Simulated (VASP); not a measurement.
# FeRu (P-6m2) in VASP: a series of runs

One crystal, FeRu, is run at these levels: PBEsol; tasks: single point.

Program: VASP 6.6.1. These are calculated values, not measurements. Logs are shortened: lines on timing, memory, paths and dates and some standing lists are left out, and cuts for length are marked.

### Step 1. The cell of the first run

It takes space group P-6m2 (No. 187, hexagonal). The conventional cell has a = 2.722 Å, b = 2.722 Å, c = 4.070 Å, α = 90.00°, β = 90.00°, γ = 120.00°. Fe (site symmetry -6m2) has 6 Ru at 2.57 Å and 6 Fe at 2.72 Å as nearest neighbours. Ru (site symmetry -6m2) is surrounded by 6 Fe at 2.57 Å and 6 Ru at 2.72 Å.

The cell comes from a database or a generator and needn't be the stable form of this composition.

### Step 2. Single point, PBEsol (strain +0.030 along x and y, +0.000 along z, atoms carried along)

INCAR

```
SYSTEM = FeRu
  ALGO = Fast
  EDIFF = 1E-6
  ENCUT = 520
  GGA = PS
  ISIF = 2
  ISMEAR = 0
  LASPH = .True.
  LCHARG = .False.
  LREAL = .False.
  LWAVE = .False.
  NBANDS = 18
  NELM = 80
  PREC = Accurate
  SIGMA = 0.15
```

KPOINTS

```
k-points
0
Gamma
  21 21 12
  0 0 0
```

POSCAR

```
FeRu
1.0
    2.7220854631      0.0000000000      0.0000000000
   -1.3610427315      2.3573951623      0.0000000000
    0.0000000000      0.0000000000      4.0702270000
Fe Ru
1 1
Direct
    0.0000000000      0.0000000000      0.5000000000
    0.6666666667      0.3333333333      0.0000000000
```

Potentials or basis: VASP PAW PBE potentials, release 64 (Fe, Ru_pv).

The run is started by

```bash
$ cat potpaw_PBE.64/Fe/POTCAR potpaw_PBE.64/Ru_pv/POTCAR > POTCAR
$ mpirun -np 1 vasp_std > vasp.out
```

OUTCAR:

```text
SYSTEM = FeRu
   EDIFF = 1E-6
   ENCUT = 520
   GGA = PS
   ISIF = 2
   ISMEAR = 0
   LASPH = .True.
   LREAL = .False.
   NELM = 80
   PREC = Accurate

 ion  position               nearest neighbor table
   1  0.000  0.000  0.500-   2 2.57   2 2.57   2 2.57   2 2.57   2 2.57   2 2.57
   2  0.667  0.333  0.000-   1 2.57   1 2.57   1 2.57   1 2.57   1 2.57   1 2.57

  LATTYP: Found a hexagonal cell.
 ALAT       =     2.7220854631
 C/A-ratio  =     1.4952605475

  Lattice vectors:

 A1 = (   2.7220854631,   0.0000000000,   0.0000000000)
 A2 = (  -1.3610427315,   2.3573951623,   0.0000000000)
 A3 = (   0.0000000000,   0.0000000000,   4.0702270000)

Analysis of symmetry for initial positions (statically):
=====================================================================
 Subroutine PRICEL returns:
 Original cell was already a primitive cell.

 Routine SETGRP: Setting up the symmetry group for a
 hexagonal supercell.

 Subroutine GETGRP returns: Found 12 space group operations
 (whereof 12 operations were pure point group operations)
 out of a pool of 24 trial point group operations.

The static configuration has the point symmetry D_3h.

Analysis of symmetry for dynamics (positions and initial velocities):
=====================================================================
 Subroutine PRICEL returns:
 Original cell was already a primitive cell.

 Routine SETGRP: Setting up the symmetry group for a
 hexagonal supercell.

 Subroutine GETGRP returns: Found 12 space group operations
 (whereof 12 operations were pure point group operations)
 out of a pool of 24 trial point group operations.

The dynamic configuration has the point symmetry D_3h.

 Subroutine INISYM returns: Found 12 space group operations
 (whereof 12 operations are pure point group operations),
 and found     1 'primitive' translations

----------------------------------------------------------------------------------------

                                     Primitive cell

  volume of cell :      26.1188

  direct lattice vectors                    reciprocal lattice vectors
     2.722085463  0.000000000  0.000000000     0.367365394  0.212098509  0.000000000
    -1.361042731  2.357395162  0.000000000     0.000000000  0.424197019  0.000000000
     0.000000000  0.000000000  4.070227000     0.000000000  0.000000000  0.245686543

  length of vectors
     2.722085463  2.722085463  4.070227000     0.424197019  0.424197019  0.245686543

  position of ions in fractional coordinates (direct lattice)
     0.000000000  0.000000000  0.500000000
     0.666666667  0.333333333  0.000000000

  ion indices of the primitive-cell ions
   primitive index   ion index
                 1           1
                 2           2

----------------------------------------------------------------------------------------

 KPOINTS: k-points

Automatic generation of k-mesh.
 Grid dimensions read from file:
 generate k-points for:   21   21   12

 Generating k-lattice:

  Cartesian coordinates                     Fractional coordinates (reciprocal lattice)
     0.017493590  0.010099929  0.000000000     0.047619048  0.000000000  0.000000000
     0.000000000  0.020199858  0.000000000     0.000000000  0.047619048  0.000000000
     0.000000000  0.000000000  0.020473879     0.000000000  0.000000000  0.083333333

  Length of vectors
     0.020199858  0.020199858  0.020473879

  Shift w.r.t. Gamma in fractional coordinates (k-lattice)
     0.000000000  0.000000000  0.000000000

 Subroutine IBZKPT returns following result:
 ===========================================

 Found    336 irreducible k-points:

 Following reciprocal coordinates:
            Coordinates               Weight
  0.000000  0.000000  0.000000      1.000000
  0.047619  0.000000  0.000000      6.000000
  0.095238  0.000000  0.000000      6.000000
  0.142857 -0.000000  0.000000      6.000000
  0.190476  0.000000  0.000000      6.000000
  0.238095  0.000000  0.000000      6.000000
[... 16 lines left out ...]
  0.142857  0.095238  0.000000     12.000000
  0.190476  0.095238  0.000000     12.000000
 [... further k-points ...]
   k-points           NKPTS =    336   k-points in BZ     NKDIM =    336   number of bands    NBANDS=     18
   number of dos      NEDOS =    301   number of ions     NIONS =      2
   total plane-waves  NPLWV =  12000
   dimension x,y,z NGX =    20 NGY =   20 NGZ =   30
   dimension x,y,z NGXF=    40 NGYF=   40 NGZF=   60
   ions per type =               1   1
   NGX,Y,Z   is equivalent  to a cutoff of  12.21, 12.21, 12.25 a.u.
   NGXF,Y,Z  is equivalent  to a cutoff of  24.43, 24.43, 24.51 a.u.
 SYSTEM =  FeRu
   PREC   = accura    normal or accurate (medium, high low for compatibility)
   ISTART =      0    job   : 0-new  1-cont  2-samecut
   ICHARG =      2    charge: 1-file 2-atom 10-const
   ISPIN  =      1    spin polarized calculation?
   LNONCOLLINEAR =      F non collinear calculations
   LSORBIT =      F    spin-orbit coupling
   LASPH  =      T    aspherical Exc in radial PAW
   ENCUT  =  520.0 eV  38.22 Ry    6.18 a.u.   5.06  5.06  7.57*2*pi/ulx,y,z
   NELM   =     80;   NELMIN=  2; NELMDL= -5     # of ELM steps
   EDIFF  = 0.1E-05   stopping-criterion for ELM
   LREAL  =      F    real-space projection
   EDIFFG = 0.1E-04   stopping-criterion for IOM
   NSW    =      0    number of steps for IOM
   IBRION =     -1    ionic relax: 0-MD 1-quasi-New 2-CG
   NFREE  =      0    steps in history (QN), initial steepest desc. (CG)
   ISIF   =      2    stress and relaxation
   ISYM   =      2    0-nonsym 1-usesym 2-fastsym
   POTIM  = 0.5000    time-step for ionic-motion
   TEBEG  =    0.0;   TEEND  =   0.0 temperature during run
   PSTRESS=    0.0 pullay stress
   NELECT =      22.0000    total number of electrons
   NUPDOWN=      -1.0000    fix difference up-down
   EMIN   =  10.00;   EMAX   =-10.00  energy-range for DOS
   EFERMI =   0.00;   METHOD = LEGACY
   ISMEAR =     0;   SIGMA  =   0.15  broadening in eV -4-tet -1-fermi 0-gaus
   EFERMI_NEDOS =   21; number of points for ismear=-14 and -15
   IALGO  =     68    algorithm
   IMIX   =      4    mixing-type and parameters
     AMIX     =   0.40;   BMIX     =  1.00
     AMIX_MAG =   1.60;   BMIX_MAG =  1.00
  volume/ion in A,a.u.               =      13.06        88.13
  Fermi-wavevector in a.u.,A,eV,Ry     =   1.546078  2.921664 32.522794  2.390358
  Thomas-Fermi vector in A             =   2.651366
   LORBIT       =      0    0 simple, 1 ext, 2 COOP (PROOUT), +10 PAW based schemes
   GGA     = PS    functional components
   LHFCALC =     F    Hartree Fock is set to
   AEXX    =    0.0000 exact exchange contribution
   IVDW    =     0    specifies the selected vdW correction
   LEPSILON=     F    determine dielectric tensor
   LRPA    =     F    only Hartree local field effects (RPA)
 non-spin polarized calculation
 RMM-DIIS sequential band-by-band and
 Gauss-broadening in eV      SIGMA  =   0.15
  energy-cutoff  :      520.00
  volume of cell :       26.12
 maximum number of plane-waves:       723
   NGX = 11   NGY = 11   NGZ = 15

 number of electron      22.0000008 magnetization

 Free energy of the ion-electron system (eV)
  ---------------------------------------------------
  ext. energy  EPLUGINS =         0.00000000
  ---------------------------------------------------
  free energy    TOTEN  =       -18.69063718 eV

  energy without entropy =      -18.66207580  energy(sigma->0) =      -18.67635649

 E-fermi :   8.7995     XC(G=0): -13.5598

 val. band max:        8.7984393068   @ k =   0.1429   0.1429   0.1667
 cond. band min:       8.8053827763   @ k =   0.1905   0.0952   0.1667
 fundamental gap:      0.0069434695
 Fermi energy:         8.7994948795

 k-point     1 :       0.0000    0.0000    0.0000
  band No.  band energies     occupation
      1     -34.0869      2.00000
      2     -33.7054      2.00000
      3     -33.7054      2.00000
      4       0.8875      2.00000
      5       3.5546      2.00000
      6       6.6074      2.00000
[... 10 lines left out ...]
     17      19.1466      0.00000
     18      24.6272      0.00000

 k-point     2 :       0.0476    0.0000    0.0000
  band No.  band energies     occupation
      1     -34.0848      2.00000
      2     -33.7214      2.00000
      3     -33.7092      2.00000
      4       0.9630      2.00000
      5       3.6087      2.00000
      6       6.5186      2.00000
[... 10 lines left out ...]
     17      19.1466      0.00000
     18      24.7292      0.00000

 k-point     3 :       0.0952    0.0000    0.0000
  band No.  band energies     occupation
      1     -34.0786      2.00000
      2     -33.7679      2.00000
      3     -33.7200      2.00000
      4       1.1852      2.00000
      5       3.7624      2.00000
      6       6.3022      2.00000
[... 10 lines left out ...]
     17      19.1464      0.00000
     18      24.9079      0.00000

 k-point     4 :       0.1429   -0.0000    0.0000
  band No.  band energies     occupation
      1     -34.0691      2.00000
      2     -33.8403      2.00000
      3     -33.7370      2.00000
      4       1.5396      2.00000
      5       3.9854      2.00000
      6       6.0455      2.00000
[... 375 lines left out ...]
      4       1.7467      2.00000
      5       4.1192      2.00000
      6       5.8726      2.00000
[... 10 lines left out ...]
     17      19.3131      0.00000
     18      24.3785      0.00000

 k-point    23 :       0.1429    0.0952    0.0000
  band No.  band energies     occupation
      1     -34.0520      2.00000
      2     -33.9592      2.00000
      3     -33.7761      2.00000
      4       2.2000      2.00000
      5       4.3527      2.00000
      6       5.6381      2.00000
[... 10 lines left out ...]
     17      23.0167      0.00000
     18      23.9212      0.00000

 k-point    24 :       0.1905    0.0952    0.0000
  band No.  band energies     occupation
      1     -34.0507      2.00000
      2     -34.0388      2.00000
      3     -33.8047      2.00000
      4       2.7229      2.00000
      5       4.4897      2.00000
      6       5.5468      2.00000
[... 10 lines left out ...]
     17      19.1486      0.00000
     18      21.3971      0.00000

 [... further k-points ...]

------------------------ aborting loop because EDIFF is reached ----------------------------------------

  FORCE on cell =-STRESS in cart. coord.  units (eV):
  Direction    XX          YY          ZZ          XY          YZ          ZX
  --------------------------------------------------------------------------------------
  -------------------------------------------------------------------------------------
  Total       -4.7730458     -4.7730458     -3.3123829     -0.0000000     -0.0000000      0.0000000
  in kB     -292.7880932   -292.7880932   -203.1881360     -0.0000000     -0.0000000      0.0000000
  external PRESSURE =    -262.9214408 kB  Pullay stress =       0.0000000 kB

 VOLUME and BASIS-vectors are now :
 -----------------------------------------------------------------------------
  energy-cutoff  :      520.00
  volume of cell :       26.12
      direct lattice vectors                 reciprocal lattice vectors
     2.722085463  0.000000000  0.000000000     0.367365394  0.212098509  0.000000000
    -1.361042731  2.357395162  0.000000000     0.000000000  0.424197019  0.000000000
     0.000000000  0.000000000  4.070227000     0.000000000  0.000000000  0.245686543

 POSITION                                       TOTAL-FORCE (eV/Angst)
 -----------------------------------------------------------------------------------
      0.00000      0.00000      2.03511        -0.000000      0.000000      0.000000
      1.36104      0.78580      0.00000         0.000000     -0.000000      0.000000
 -----------------------------------------------------------------------------------
    total drift:                               -0.000000      0.000000      0.000000

  FREE ENERGIE OF THE ION-ELECTRON SYSTEM (eV)
  ---------------------------------------------------
  free  energy   TOTEN  =       -18.6906371826 eV

  energy  without entropy=      -18.6620757984  energy(sigma->0) =      -18.67635649
```

It took 1.7 min on 1 thread of Intel Xeon Platinum 8375C at 2.90GHz (Ice Lake), shared host; peak memory 0.27 GiB.

What came out:

```yaml
Free_energy: -18.6906 eV
Pressure: -26.3 GPa
Band_gap_on_the_k_mesh: none (metal or under the smearing width)
```

Stress tensor (GPa, compression positive):
```
-29.28   0.00   0.00
  0.00 -29.28   0.00
  0.00   0.00 -20.32
```

Levels at points of the mesh, in eV from the Fermi level:
```
           k point  band 9  band 10  band 11  band 12  band 13  band 14
(0.00, 0.00, 0.00)   -1.18    -1.18    -1.04    -1.04     0.91     0.91
(0.00, 0.00, 0.50)   -1.72    -1.72    -1.52     0.18     0.18     0.73
```

Caveat: so large a pressure means that the cell lies far from this level's equilibrium, or that cutoff or potentials fall short; the potentials were made for another functional, which shifts forces and pressure. Spin polarisation is off, so any magnetic state and its effect on volume and gap are missing.

### Step 3. Single point, PBEsol (strain +0.030 along x and y, +0.030 along z, atoms carried along)

INCAR

```
SYSTEM = FeRu
PREC     = Accurate       ! precision mode
ENCUT    = 520            ! plane-wave cutoff, eV
EDIFF    = 1E-6           ! SCF threshold, eV
ISMEAR   = 0              ! smearing method
SIGMA    = 0.15           ! smearing width, eV
LREAL    = .FALSE.        ! projectors in reciprocal space
LASPH    = .TRUE.         ! aspherical terms in the spheres
NELM     = 100            ! most SCF steps
ALGO     = Fast           ! electronic algorithm
ISIF     = 2              ! what is computed and relaxed
LWAVE    = .FALSE.        ! write WAVECAR
LCHARG   = .FALSE.        ! write CHGCAR
GGA      = PS             ! functional
NBANDS   = 18             ! bands
```

KPOINTS

```
regular mesh
0
G
  21 21 12
  0 0 0
```

Changes to POSCAR since step 2:

```diff
@@ -4,3 +4,3 @@
    -1.3610427315      2.3573951623      0.0000000000
-    0.0000000000      0.0000000000      4.0702270000
+    0.0000000000      0.0000000000      4.1923338100
 Fe Ru
```

Potentials or basis: VASP PAW PBE potentials, release 64 (Fe, Ru_pv).

The run is started by

```bash
$ cat potpaw_PBE.64/Fe/POTCAR potpaw_PBE.64/Ru_pv/POTCAR > POTCAR
$ mpirun -np 1 vasp_std > vasp.out
```

OUTCAR:

```text
SYSTEM = FeRu
   PREC = Accurate
   ENCUT = 520
   EDIFF = 1E-6
   ISMEAR = 0
   LREAL = .FALSE.
   LASPH = .TRUE.
   NELM = 100
   ISIF = 2
   GGA = PS

 ion  position               nearest neighbor table
   1  0.000  0.000  0.500-   2 2.62   2 2.62   2 2.62   2 2.62   2 2.62   2 2.62
   2  0.667  0.333  0.000-   1 2.62   1 2.62   1 2.62   1 2.62   1 2.62   1 2.62

  LATTYP: Found a hexagonal cell.
 ALAT       =     2.7220854631
 C/A-ratio  =     1.5401183640

  Lattice vectors:

 A1 = (   2.7220854631,   0.0000000000,   0.0000000000)
 A2 = (  -1.3610427315,   2.3573951623,   0.0000000000)
[... 674 lines left out ...]
      5       4.2896      2.00000
      6       5.2886      2.00000
[... 10 lines left out ...]
     17      18.7674      0.00000
     18      20.9482      0.00000

 [... further k-points ...]
[... 5 lines left out ...]
  --------------------------------------------------------------------------------------
  -------------------------------------------------------------------------------------
  Total       -5.3260795     -5.3260795     -5.3930278     -0.0000000     -0.0000000      0.0000000
  in kB     -317.1963814   -317.1963814   -321.1835119     -0.0000000     -0.0000000      0.0000000
  external PRESSURE =    -318.5254249 kB  Pullay stress =       0.0000000 kB

 VOLUME and BASIS-vectors are now :
 -----------------------------------------------------------------------------
  energy-cutoff  :      520.00
  volume of cell :       26.90
      direct lattice vectors                 reciprocal lattice vectors
     2.722085463  0.000000000  0.000000000     0.367365394  0.212098509  0.000000000
    -1.361042731  2.357395162  0.000000000     0.000000000  0.424197019  0.000000000
     0.000000000  0.000000000  4.192333810     0.000000000  0.000000000  0.238530624

 POSITION                                       TOTAL-FORCE (eV/Angst)
 -----------------------------------------------------------------------------------
      0.00000      0.00000      2.09617         0.000000     -0.000000      0.000000
      1.36104      0.78580      0.00000        -0.000000      0.000000      0.000000
 -----------------------------------------------------------------------------------
    total drift:                               -0.000000      0.000000      0.000000

  FREE ENERGIE OF THE ION-ELECTRON SYSTEM (eV)
  ---------------------------------------------------
  free  energy   TOTEN  =       -18.5614887925 eV

  energy  without entropy=      -18.5305298681  energy(sigma->0) =      -18.54600933
```

stdout:

```text
POSCAR found type information on POSCAR FeRu
 POSCAR found :  2 types and       2 ions
 scaLAPACK will be used
 -----------------------------------------------------------------------------
|                                                                             |
|                                                                             |
|     You enforced a specific xc type in the INCAR file but a different       |
|     I HOPE YOU KNOW WHAT YOU ARE DOING!                                     |
|                                                                             |
 -----------------------------------------------------------------------------

 LDA part: xc-table for (Slater+PW92), standard interpolation
 POSCAR, INCAR and KPOINTS ok, starting setup
 FFT: planning ... GRIDC
 FFT: planning ... GRID_SOFT
 FFT: planning ... GRID
 WAVECAR not read
 entering main loop
WARNING in EDDRMM: call to ZHEGV failed, returncode =   6  3     17
```

It took 1.7 min on 1 thread of Intel Xeon Platinum 8375C at 2.90GHz (Ice Lake), shared host; peak memory 0.28 GiB.

What came out:

* Free energy: -18.5615 eV
* Pressure: -31.9 GPa
* Band gap on the k mesh: none (metal or under the smearing width)

Caveat: the cell as given lies far from equilibrium; so large a pressure means that the cell lies far from this level's equilibrium, or that cutoff or potentials fall short; the potentials were made for another functional, which shifts forces and pressure. Spin polarisation is off, so any magnetic state and its effect on volume and gap are missing.
